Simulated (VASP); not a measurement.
# KLuO3 (Pm-3m) in VASP: notebook, part 2 of 2

VASP 6.6.1. Earlier steps stand in the parts before.

## Step 5: Single point, PBEsol

Contents of INCAR:

```
  PREC = Accurate
  ENCUT = 600
  EDIFF = 1E-6
  ISMEAR = -1
  SIGMA = 0.1
  LREAL = False
  LASPH = True
  NELM = 120
  ALGO = Normal
  ISIF = 2
  LWAVE = False
  LCHARG = False
  GGA = PS
  NBANDS = 34
  GGA_COMPAT = False
```

Contents of KPOINTS:

```
regular mesh
0
Gamma
  6 6 6
```

Contents of POSCAR:

```
KLuO3
1.0
    4.3756350000      0.0000000000      0.0000000000
    0.0000000000      4.3756350000      0.0000000000
    0.0000000000      0.0000000000      4.3756350000
K Lu O
1 1 3
Direct
    0.0000000000      0.0000000000      0.0000000000
    0.5000000000      0.5000000000      0.5000000000
    0.5000000000      0.5000000000      0.0000000000
    0.0000000000      0.5000000000      0.5000000000
    0.5000000000      0.0000000000      0.5000000000
```

Potentials or basis: VASP PAW PBE potentials, release 64 (K_sv, Lu, O).

On the command line:

```bash
cat potpaw_PBE.64/K_sv/POTCAR potpaw_PBE.64/Lu/POTCAR potpaw_PBE.64/O/POTCAR > POTCAR
mpirun -np 1 vasp_std > vasp.out
```

OUTCAR:

```text
PREC = Accurate
   ENCUT = 600
   EDIFF = 1E-6
   ISMEAR = -1
   LREAL = False
   LASPH = True
   NELM = 120
   ISIF = 2
   GGA = PS

 ion  position               nearest neighbor table
   1  0.000  0.000  0.000-   2 3.79   2 3.79   2 3.79   2 3.79   2 3.79   2 3.79   2 3.79   2 3.79

   2  0.500  0.500  0.500-   3 2.19   4 2.19   5 2.19   3 2.19   5 2.19   4 2.19   1 3.79   1 3.79
                             1 3.79   1 3.79   1 3.79   1 3.79   1 3.79   1 3.79
   3  0.500  0.500  0.000-   2 2.19   2 2.19
   4  0.000  0.500  0.500-   2 2.19   2 2.19
   5  0.500  0.000  0.500-   2 2.19   2 2.19

  LATTYP: Found a simple cubic cell.
 ALAT       =     4.3756350000

  Lattice vectors:

 A1 = (   4.3756350000,   0.0000000000,   0.0000000000)
 A2 = (   0.0000000000,   4.3756350000,   0.0000000000)
 A3 = (   0.0000000000,   0.0000000000,   4.3756350000)

Analysis of symmetry for initial positions (statically):
=====================================================================
 Subroutine PRICEL returns:
 Original cell was already a primitive cell.

 Routine SETGRP: Setting up the symmetry group for a
 simple cubic supercell.

 Subroutine GETGRP returns: Found 48 space group operations
 (whereof 48 operations were pure point group operations)
 out of a pool of 48 trial point group operations.

The static configuration has the point symmetry O_h .

Analysis of symmetry for dynamics (positions and initial velocities):
=====================================================================
 Subroutine PRICEL returns:
 Original cell was already a primitive cell.

 Routine SETGRP: Setting up the symmetry group for a
 simple cubic supercell.

 Subroutine GETGRP returns: Found 48 space group operations
 (whereof 48 operations were pure point group operations)
 out of a pool of 48 trial point group operations.

The dynamic configuration has the point symmetry O_h .

 Subroutine INISYM returns: Found 48 space group operations
 (whereof 48 operations are pure point group operations),
 and found     1 'primitive' translations

----------------------------------------------------------------------------------------

                                     Primitive cell

  volume of cell :      83.7767

  direct lattice vectors                    reciprocal lattice vectors
     4.375635000  0.000000000  0.000000000     0.228538258  0.000000000  0.000000000
     0.000000000  4.375635000  0.000000000     0.000000000  0.228538258  0.000000000
     0.000000000  0.000000000  4.375635000     0.000000000  0.000000000  0.228538258

  length of vectors
     4.375635000  4.375635000  4.375635000     0.228538258  0.228538258  0.228538258

  position of ions in fractional coordinates (direct lattice)
     0.000000000  0.000000000  0.000000000
     0.500000000  0.500000000  0.500000000
     0.500000000  0.500000000  0.000000000
     0.000000000  0.500000000  0.500000000
     0.500000000  0.000000000  0.500000000

  ion indices of the primitive-cell ions
   primitive index   ion index
[... 22 lines left out ...]
     0.038089710  0.038089710  0.038089710

  Shift w.r.t. Gamma in fractional coordinates (k-lattice)
     0.000000000  0.000000000  0.000000000

 Subroutine IBZKPT returns following result:
 ===========================================

 Found     20 irreducible k-points:

 Following reciprocal coordinates:
            Coordinates               Weight
  0.000000  0.000000  0.000000      1.000000
  0.166667  0.000000  0.000000      6.000000
  0.333333  0.000000  0.000000      6.000000
  0.500000  0.000000  0.000000      3.000000
  0.166667  0.166667  0.000000     12.000000
  0.333333  0.166667  0.000000     24.000000
[... 12 lines left out ...]
  0.500000  0.500000  0.333333      6.000000
  0.500000  0.500000  0.500000      1.000000
   k-points           NKPTS =     20   k-points in BZ     NKDIM =     20   number of bands    NBANDS=     34
   number of dos      NEDOS =    301   number of ions     NIONS =      5
   total plane-waves  NPLWV =  46656
   dimension x,y,z NGX =    36 NGY =   36 NGZ =   36
   dimension x,y,z NGXF=    72 NGYF=   72 NGZF=   72
   ions per type =               1   1   3
   NGX,Y,Z   is equivalent  to a cutoff of  13.68, 13.68, 13.68 a.u.
   NGXF,Y,Z  is equivalent  to a cutoff of  27.36, 27.36, 27.36 a.u.
 SYSTEM =  unknown system
   PREC   = accura    normal or accurate (medium, high low for compatibility)
   ISTART =      0    job   : 0-new  1-cont  2-samecut
   ICHARG =      2    charge: 1-file 2-atom 10-const
   ISPIN  =      1    spin polarized calculation?
   LNONCOLLINEAR =      F non collinear calculations
   LSORBIT =      F    spin-orbit coupling
   LASPH  =      T    aspherical Exc in radial PAW
   ENCUT  =  600.0 eV  44.10 Ry    6.64 a.u.   8.74  8.74  8.74*2*pi/ulx,y,z
   NELM   =    120;   NELMIN=  2; NELMDL= -5     # of ELM steps
   EDIFF  = 0.1E-05   stopping-criterion for ELM
   LREAL  =      F    real-space projection
   EDIFFG = 0.1E-04   stopping-criterion for IOM
   NSW    =      0    number of steps for IOM
   IBRION =     -1    ionic relax: 0-MD 1-quasi-New 2-CG
   NFREE  =      0    steps in history (QN), initial steepest desc. (CG)
   ISIF   =      2    stress and relaxation
   ISYM   =      2    0-nonsym 1-usesym 2-fastsym
   POTIM  = 0.5000    time-step for ionic-motion
   TEBEG  =    0.0;   TEEND  =   0.0 temperature during run
   PSTRESS=    0.0 pullay stress
   NELECT =      52.0000    total number of electrons
   NUPDOWN=      -1.0000    fix difference up-down
   EMIN   =  10.00;   EMAX   =-10.00  energy-range for DOS
   EFERMI =   0.00;   METHOD = LEGACY
   ISMEAR =    -1;   SIGMA  =   0.10  broadening in eV -4-tet -1-fermi 0-gaus
   EFERMI_NEDOS =   21; number of points for ismear=-14 and -15
   IALGO  =     38    algorithm
   IMIX   =      4    mixing-type and parameters
     AMIX     =   0.40;   BMIX     =  1.00
     AMIX_MAG =   1.60;   BMIX_MAG =  1.00
  volume/ion in A,a.u.               =      16.76       113.07
  Fermi-wavevector in a.u.,A,eV,Ry     =   1.396480  2.638965 26.533505  1.950158
  Thomas-Fermi vector in A             =   2.519830
   LORBIT       =      0    0 simple, 1 ext, 2 COOP (PROOUT), +10 PAW based schemes
   GGA     = PS    functional components
   LHFCALC =     F    Hartree Fock is set to
   AEXX    =    0.0000 exact exchange contribution
   IVDW    =     0    specifies the selected vdW correction
   LEPSILON=     F    determine dielectric tensor
   LRPA    =     F    only Hartree local field effects (RPA)
 non-spin polarized calculation
  energy-cutoff  :      600.00
  volume of cell :       83.78
 maximum number of plane-waves:      2826
 NGX is ok and might be reduce to    36
   NGX = 17   NGY = 17   NGZ = 17

 number of electron      51.9999994 magnetization

 Free energy of the ion-electron system (eV)
  ---------------------------------------------------
  ext. energy  EPLUGINS =         0.00000000
  ---------------------------------------------------
  free energy    TOTEN  =       -31.17001712 eV

  energy without entropy =      -30.91528927  energy(sigma->0) =      -31.04265319

 E-fermi :  -1.0896     XC(G=0):  -9.8423

 val. band max:       -1.1170770368   @ k =   0.3333   0.3333   0.3333
 cond. band min:      -1.0838733872   @ k =   0.5000   0.3333   0.3333
 fundamental gap:      0.0332036496
 Fermi energy:        -1.0895543710

 k-point     1 :       0.0000    0.0000    0.0000
  band No.  band energies     occupation
      1     -54.1158      2.00000
      2     -28.3246      2.00000
      3     -24.8472      2.00000
      4     -24.8472      2.00000
      5     -24.8472      2.00000
      6     -17.0316      2.00000
[... 729 lines left out ...]
     33       8.0587      0.00000
     34       8.5509      0.00000

------------------------ aborting loop because EDIFF is reached ----------------------------------------

  FORCE on cell =-STRESS in cart. coord.  units (eV):
  Direction    XX          YY          ZZ          XY          YZ          ZX
  --------------------------------------------------------------------------------------
  -------------------------------------------------------------------------------------
  Total       -2.8367897     -2.8367897     -2.8367897     -0.0000000      0.0000000     -0.0000000
  in kB      -54.2518377    -54.2518377    -54.2518377     -0.0000000      0.0000000     -0.0000000
  external PRESSURE =     -54.2518377 kB  Pullay stress =       0.0000000 kB

 VOLUME and BASIS-vectors are now :
 -----------------------------------------------------------------------------
  energy-cutoff  :      600.00
  volume of cell :       83.78
      direct lattice vectors                 reciprocal lattice vectors
     4.375635000  0.000000000  0.000000000     0.228538258  0.000000000  0.000000000
     0.000000000  4.375635000  0.000000000     0.000000000  0.228538258  0.000000000
     0.000000000  0.000000000  4.375635000     0.000000000  0.000000000  0.228538258

 POSITION                                       TOTAL-FORCE (eV/Angst)
 -----------------------------------------------------------------------------------
      0.00000      0.00000      0.00000         0.000000      0.000000      0.000000
      2.18782      2.18782      2.18782         0.000000      0.000000      0.000000
      2.18782      2.18782      0.00000         0.000000      0.000000      0.000000
      0.00000      2.18782      2.18782         0.000000      0.000000      0.000000
      2.18782      0.00000      2.18782         0.000000      0.000000      0.000000
 -----------------------------------------------------------------------------------
    total drift:                                0.000000      0.000000      0.000000

  FREE ENERGIE OF THE ION-ELECTRON SYSTEM (eV)
  ---------------------------------------------------
  free  energy   TOTEN  =       -31.1700171211 eV

  energy  without entropy=      -30.9152892671  energy(sigma->0) =      -31.04265319
```

OSZICAR:

```text
N       E                     dE             d eps       ncg     rms          rms(c)
DAV:   1     0.478440172541E+03    0.47844E+03   -0.25527E+04  1992   0.474E+03
DAV:   2     0.306869717327E+02   -0.44775E+03   -0.42449E+03  1728   0.702E+02
[... 13 lines left out ...]
DAV:  16    -0.311700628491E+02    0.66369E-04   -0.27016E-04  1924   0.113E+00    0.528E-02
DAV:  17    -0.311700876293E+02   -0.24780E-04   -0.31239E-04  2064   0.120E+00    0.470E-02
DAV:  18    -0.311700183395E+02    0.69290E-04   -0.11270E-04  1788   0.643E-01    0.127E-02
DAV:  19    -0.311700166892E+02    0.16503E-05   -0.32950E-05  2306   0.137E-01    0.569E-03
DAV:  20    -0.311700179902E+02   -0.13010E-05   -0.11216E-05  1724   0.339E-02    0.754E-03
DAV:  21    -0.311700171211E+02    0.86907E-06   -0.20203E-06  1286   0.101E-01
   1 F= -.31170017E+02 E0= -.31042653E+02  d E =-.254728E+00
```

It took 4 min on 1 thread of AMD EPYC 7R43 (Zen 3), shared host; peak memory 0.2 GiB.

Results:

```
Free energy            : -31.1700 eV
Pressure               : -5.4 GPa
Band gap on the k mesh : zero (bands 26 and 27 overlap by 0.43 eV)
```

Caveat: the cell stands under tension; the PAW data sets were made with another functional, which shifts forces and pressure a little; spin-orbit coupling is left out, which moves the levels of the heavy elements.

## Step 6: The runs side by side

```tsv
smearing	gap on the mesh (eV)	pressure (GPa)
fermi-dirac 0.5 eV	none	-3.8
fermi-dirac 0.3 eV	none	-4.4
fermi-dirac 0.2 eV	none	-4.9
fermi-dirac 0.1 eV	none	-5.4
```

Alike in all rows: task single point; level PBEsol; potentials or basis VASP PAW PBE potentials, release 64 (K_sv, Lu, O); no spin polarisation; cell as given; k mesh 6 × 6 × 6; cutoff (eV) 600.

Caveats: the cell stands under tension; the PAW data sets were made with another functional, which shifts forces and pressure a little; spin-orbit coupling is left out, which moves the levels of the heavy elements; so wide a smearing shifts energies and pressures (at least some runs).

Absolute energies hang on the potentials; compare differences alone.

The gap in the log of VASP goes by the Fermi energy; the results here count the filled bands.